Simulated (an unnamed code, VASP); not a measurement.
# SnO2 (Cassiterite) in two plane-wave programs, part 2 of 2

One calculation is typed for both programs; each brings its own data sets. How far apart do they land? The cell is taken from a series of runs on this material, whose earlier steps may have relaxed, scaled, displaced or heated it; both programs get it as it stands.

VASP 6.6.1 and the unnamed code.

So far: The starting structure; the unnamed code: relaxation of cell and atoms, PBEsol.

## (3) VASP: relaxation of cell and atoms, PBEsol

Level of this step: PBEsol; plane waves and PAW (Sn_d, O) (VASP).

The same cell, functional and mesh now go to VASP, with its own data sets.

Lines of VASP's logs that name or quote its potential files are left out.

INCAR reads:

```
SYSTEM = SnO2
PREC = Accurate
ENCUT = 600
EDIFF = 1E-07
NELM = 120
ISMEAR = 0
SIGMA = 0.01
LREAL = .FALSE.
ALGO = Normal
GGA = PS
NBANDS = 32
LORBIT = 11
LWAVE = .FALSE.
LCHARG = .FALSE.
ISIF = 3
IBRION = 2
NSW = 80
EDIFFG = -0.005
LASPH = .TRUE.
GGA_COMPAT = .FALSE.
NELMIN = 4
EFERMI = MIDGAP
KPAR = 2
```

POSCAR reads:

```
SnO2
1.0
    4.7687020000      0.0000000000      0.0000000000
    0.0000000000      4.7687020000      0.0000000000
    0.0000000000      0.0000000000      3.2112760000
Sn O
2 4
Direct
    0.0000000000      0.0000000000      0.0000000000
    0.5000000000      0.5000000000      0.5000000000
    0.3062982338      0.3062982338      0.0000000000
    0.1937017662      0.8062982338      0.5000000000
    0.6937017662      0.6937017662      0.0000000000
    0.8062982338      0.1937017662      0.5000000000
```

KPOINTS reads:

```
Automatic mesh
0
Gamma
6 6 8
0 0 0
```

Potentials, in the order of the species: Sn_d and O (PBE family, release 64).

Started as:

```
$ mpirun -np 2 vasp_std
```

Numbers of over 12 decimals in the logs are rounded to 6 here.

Log:

```text
[banner, memory and clock lines left out]
running    2 mpi-ranks, on    1 nodes
 distrk:  each k-point on    1 cores,    2 groups
 distr:  one band on    1 cores,    1 groups

 POSCAR found type information on POSCAR SnO
 POSCAR found :  2 types and       6 ions
|                                                                             |
|               ----> ADVICE to this user running VASP <----                  |
|                                                                             |
|     You enforced a specific xc type in the INCAR file but a different       |
|     [... a line on the potential file left out ...]
|     I HOPE YOU KNOW WHAT YOU ARE DOING!                                     |
|                                                                             |

 LDA part: xc-table for (Slater+PW92), standard interpolation
 POSCAR, INCAR and KPOINTS ok, starting setup
 FFT: planning ... GRIDC
 FFT: planning ... GRID_SOFT
 FFT: planning ... GRID
 WAVECAR not read
 entering main loop
       N       E                     dE             d eps       ncg     rms          rms(c)
DAV:   1     0.668627344308E+03    0.66863E+03   -0.28444E+04  3512   0.275E+03
DAV:   2     0.612401877479E+02   -0.60739E+03   -0.58289E+03  3528   0.713E+02
DAV:   3    -0.396383073962E+02   -0.10088E+03   -0.99100E+02  3648   0.230E+02
DAV:   4    -0.449728135487E+02   -0.53345E+01   -0.53084E+01  3848   0.581E+01
DAV:   5    -0.451347570279E+02   -0.16194E+00   -0.16185E+00  3936   0.104E+01    0.148E+01
DAV:   6    -0.396733056787E+02    0.54615E+01   -0.19599E+01  5176   0.671E+01    0.587E+00
DAV:   7    -0.397341432601E+02   -0.60838E-01   -0.18396E+00  3632   0.783E+00    0.318E+00
DAV:   8    -0.396910627098E+02    0.43081E-01   -0.24701E-01  4784   0.458E+00    0.704E-01
DAV:   9    -0.396781719262E+02    0.12891E-01   -0.57348E-02  5056   0.356E+00    0.125E-01
DAV:  10    -0.396786250249E+02   -0.45310E-03   -0.42508E-03  4576   0.597E-01    0.414E-02
DAV:  11    -0.396786742444E+02   -0.49219E-04   -0.17648E-04  5008   0.134E-01    0.193E-02
DAV:  12    -0.396786767662E+02   -0.25218E-05   -0.14910E-05  4224   0.260E-02    0.139E-02
DAV:  13    -0.396786735355E+02    0.32307E-05   -0.13057E-05  4496   0.507E-02    0.234E-03
DAV:  14    -0.396786737311E+02   -0.19552E-06   -0.95222E-07  4560   0.917E-03    0.109E-03
DAV:  15    -0.396786737810E+02   -0.49897E-07   -0.25751E-08  2536   0.128E-03
   1 F= -.39678674E+02 E0= -.39678674E+02  d E =-.396787E+02
 curvature:   0.00 expect dE= 0.000E+00 dE for cont linesearch  0.000E+00
 trial: gam= 0.00000 g(F)=  0.759E-04 g(S)=  0.185E-02 ort = 0.000E+00 (trialstep = 0.100E+01)
 search vector abs. value=  0.193E-02
 bond charge predicted
       N       E                     dE             d eps       ncg     rms          rms(c)
DAV:   1    -0.396939201887E+02   -0.15246E-01   -0.42148E-01  4040   0.101E+01    0.851E-01
DAV:   2    -0.396812935826E+02    0.12627E-01   -0.36264E-02  4560   0.219E+00    0.310E-01
DAV:   3    -0.396786960166E+02    0.25976E-02   -0.52739E-03  4712   0.159E+00    0.909E-02
DAV:   4    -0.396783758905E+02    0.32013E-03   -0.91152E-04  4712   0.663E-01    0.193E-02
DAV:   5    -0.396783731886E+02    0.27018E-05   -0.26620E-04  3920   0.134E-01    0.869E-03
DAV:   6    -0.396783622809E+02    0.10908E-04   -0.11357E-05  4168   0.317E-02    0.501E-03
DAV:   7    -0.396783618323E+02    0.44855E-06   -0.99888E-07  3928   0.877E-03    0.235E-03
DAV:   8    -0.396783619093E+02   -0.76988E-07   -0.21081E-07  2984   0.973E-03
   2 F= -.39678362E+02 E0= -.39678362E+02  d E =0.311872E-03
 trial-energy change:    0.000312  1 .order    0.000303   -0.001930    0.002535
 step:   0.4292(harm=  0.4322)  dis= 0.00029  next Energy=   -39.679087 (dE=-0.413E-03)
 bond charge predicted
       N       E                     dE             d eps       ncg     rms          rms(c)
DAV:   1    -0.396841471860E+02   -0.57854E-02   -0.13645E-01  4040   0.566E+00    0.487E-01
DAV:   2    -0.396800181936E+02    0.41290E-02   -0.11827E-02  4496   0.126E+00    0.177E-01
DAV:   3    -0.396791753350E+02    0.84286E-03   -0.17227E-03  4704   0.922E-01    0.520E-02
DAV:   4    -0.396790792026E+02    0.96132E-04   -0.29532E-04  4608   0.380E-01    0.112E-02
DAV:   5    -0.396790825960E+02   -0.33933E-05   -0.87405E-05  3936   0.771E-02    0.498E-03
DAV:   6    -0.396790828958E+02   -0.29987E-06   -0.37494E-06  4000   0.181E-02    0.283E-03
DAV:   7    -0.396790830915E+02   -0.19569E-06   -0.31221E-07  3344   0.503E-03    0.137E-03
DAV:   8    -0.396790829948E+02    0.96689E-07   -0.64155E-08  2152   0.547E-03
   3 F= -.39679083E+02 E0= -.39679083E+02  d E =-.409214E-03
 curvature:  -0.22 expect dE=-0.729E-06 dE for cont linesearch -0.557E-07
 trial: gam=-0.00981 g(F)=  0.369E-07 g(S)=  0.334E-05 ort = 0.223E-04 (trialstep = 0.886E+00)
 search vector abs. value=  0.312E-05
 reached required accuracy - stopping structural energy minimisation
```

Parts of OUTCAR (step 3):

```text
ion  position               nearest neighbor table
   1  0.000  0.000  0.000-   3 2.07   5 2.07   4 2.07   6 2.07   4 2.07   6 2.07   2 3.73   2 3.73
                             2 3.73   2 3.73   2 3.73   2 3.73   2 3.73   2 3.73
   2  0.500  0.500  0.500-   4 2.07   6 2.07   5 2.07   3 2.07   3 2.07   5 2.07   1 3.73   1 3.73
                             1 3.73   1 3.73   1 3.73   1 3.73   1 3.73   1 3.73
   3  0.306  0.306  0.000-   1 2.07   2 2.07   2 2.07
   4  0.194  0.806  0.500-   2 2.07   1 2.07   1 2.07
   5  0.694  0.694  0.000-   1 2.07   2 2.07   2 2.07
   6  0.806  0.194  0.500-   2 2.07   1 2.07   1 2.07

  LATTYP: Found a simple tetragonal cell.
 ALAT       =     4.7687020000
 C/A-ratio  =     0.6734067258

 Subroutine GETGRP returns: Found 16 space group operations
 (whereof  8 operations were pure point group operations)

The static configuration has the point symmetry D_2h.
 The point group associated with its full space group is D_4h.

 Found     50 irreducible k-points:

   k-points           NKPTS =     50   k-points in BZ     NKDIM =     50   number of bands    NBANDS=     32

   dimension x,y,z NGX =    40 NGY =   40 NGZ =   28
   dimension x,y,z NGXF=    80 NGYF=   80 NGZF=   56

   ENCUT  =  600.0 eV  44.10 Ry    6.64 a.u.   9.52  9.52  6.41*2*pi/ulx,y,z

   NELECT =      52.0000    total number of electrons

 k-points in reciprocal lattice and weights: Automatic mesh
   0.00000000  0.00000000  0.00000000       0.003
   0.16666667  0.00000000  0.00000000       0.014
   0.33333333  0.00000000  0.00000000       0.014
   0.50000000  0.00000000  0.00000000       0.007
   0.16666667  0.16666667  0.00000000       0.014
   0.33333333  0.16666667  0.00000000       0.028
   0.50000000  0.16666667  0.00000000       0.014
   0.33333333  0.33333333  0.00000000       0.014
   0.50000000  0.33333333  0.00000000       0.014
[...]
0.50000000  0.33333333  0.50000000       0.014
   0.50000000  0.50000000  0.50000000       0.003

 average (electrostatic) potential at core
       1 -99.4611       2 -99.4611       3 -68.1012       4 -68.1012       5 -68.1012
       6 -68.1012

 E-fermi :   6.1901

 k-point     1 :       0.0000    0.0000    0.0000
  band No.  band energies     occupation
    ...
     22       4.4745      2.00000
     23       4.4745      2.00000
     24       4.9713      2.00000
     25       4.9713      2.00000
     26       5.7474      2.00000
     27       6.6328      0.00000
     28      11.5716      0.00000
     29      11.7664      0.00000
     30      11.7664      0.00000
     31      15.8644      0.00000
    ...

 k-point     2 :       0.1667    0.0000    0.0000
  band No.  band energies     occupation
    ...
     22       4.3959      2.00000
     23       4.4820      2.00000
     24       4.5003      2.00000
     25       4.9892      2.00000
     26       5.6077      2.00000
     27       7.3634      0.00000
     28      11.3297      0.00000
     29      11.8898      0.00000
     30      12.0237      0.00000
     31      16.1054      0.00000
    ...

 k-point     3 :       0.3333    0.0000    0.0000
  band No.  band energies     occupation
    ...
     22       4.0869      2.00000
     23       4.5013      2.00000
     24       4.5254      2.00000
     25       5.0364      2.00000
     26       5.3078      2.00000
     27       8.6241      0.00000
     28      10.7890      0.00000
     29      12.2384      0.00000
     30      12.3982      0.00000
     31      16.3514      0.00000
    ...

  Total       -0.0079238     -0.0079238      0.0170165      0.0000000      0.0000000      0.0000000
  in kB       -0.1733670     -0.1733670      0.3723095      0.0000000      0.0000000      0.0000000
  external PRESSURE =       0.0085252 kB  Pullay stress =       0.0000000 kB

  energy-cutoff  :      600.00
  volume of cell :       73.23
      direct lattice vectors                 reciprocal lattice vectors
     4.772209268  0.000000000  0.000000000     0.209546553 -0.000000000  0.000000000
     0.000000000  4.772209268  0.000000000    -0.000000000  0.209546553  0.000000000
     0.000000000  0.000000000  3.215418304     0.000000000  0.000000000  0.311001526

 POSITION                                       TOTAL-FORCE (eV/Angst)
 -----------------------------------------------------------------------------------
      4.77221      0.00000      0.00000        -0.000000      0.000000      0.000000
      2.38610      2.38610      1.60771        -0.000000      0.000000      0.000000
      1.46143      1.46143      0.00000         0.000309      0.000309     -0.000000
      0.92468      3.84753      1.60771        -0.000309      0.000309     -0.000000
      3.31078      3.31078      0.00000        -0.000309     -0.000309      0.000000
      3.84753      0.92468      1.60771         0.000309     -0.000309      0.000000
 -----------------------------------------------------------------------------------
    total drift:                                0.000000     -0.000000     -0.000000

  FREE ENERGIE OF THE ION-ELECTRON SYSTEM (eV)
  ---------------------------------------------------
  free  energy   TOTEN  =       -39.6790829948 eV

  energy  without entropy=      -39.6790829948  energy(sigma->0) =      -39.67908299

 reached required accuracy - stopping structural energy minimisation

 total charge
# of ion       s       p       d       tot
------------------------------------------
    1        0.884   1.082  10.366  12.331
    2        0.884   1.082  10.366  12.331
    3        1.552   3.482   0.000   5.034
    4        1.552   3.482   0.000   5.034
    5        1.552   3.482   0.000   5.034
    6        1.552   3.482   0.000   5.034
--------------------------------------------------
tot          7.977  16.090  20.732  44.798

[... 3 further parts left out ...]
```

CONTCAR:

```
SnO2
   1.00000000000000
     4.7722092678402035    0.0000000000000000    0.0000000000000000
     0.0000000000000000    4.7722092678402035    0.0000000000000000
     0.0000000000000000    0.0000000000000000    3.2154183043600377
  Sn              O
     2     4
Direct
     1.0000000000000000    0.0000000000000000    0.0000000000000000
     0.5000000000000000    0.5000000000000000    0.5000000000000000
     0.3062371961303514    0.3062371961303514    0.0000000000000000
     0.1937628038696486    0.8062371961303515    0.5000000000000000
     0.6937628038696485    0.6937628038696485    0.0000000000000000
     0.8062371961303515    0.1937628038696486    0.5000000000000000
```

## (4) Differences

Known differences besides the potentials themselves: fixed occupations in the unnamed code, narrow Gaussian smearing in VASP; the unnamed code makes its cores anew for this functional, VASP keeps those of its PBE data sets; the unnamed code adds a Pulay correction to the stress that steers its cell, VASP none. Total energies have different zeros and are not compared.

Both answers:

```csv
quantity,unnamed code,VASP,difference
volume (Å³),73.03,73.23,-0.28 %
"edge a after relaxation, in the typed setting (Å)",4.769,4.772,-0.07 %
"edge c after relaxation, in the typed setting (Å)",3.211,3.215,-0.13 %
```

## (5) Results

```
difference in volume (relaxation of cell and atoms, PBEsol) : -0.28 %
```

The difference in volume is -0.28 % (relaxation of cell and atoms, PBEsol), within the 1.2 % picked in this series as the mark of a large difference, as far as the stopping tolerances let one tell. Such differences can come from data sets, numerical settings and the points named under the comparisons, not from the functional's error against experiment.

[Lines on the potential files, build, host, timing and source positions are cut from VASP's logs without a mark.]

[Logs are printed without paths, hosts, clocks, repeated set-up lines and the standing remarks that a program may print on its own settings, such as how far it seeks lower states.]

[Hosts, paths, dates, database ids (printed as entryN), source tags and the programs' standing remarks are cut or masked in the printed files.]

[VASP runs that did not converge can be left out without a line of their own.]
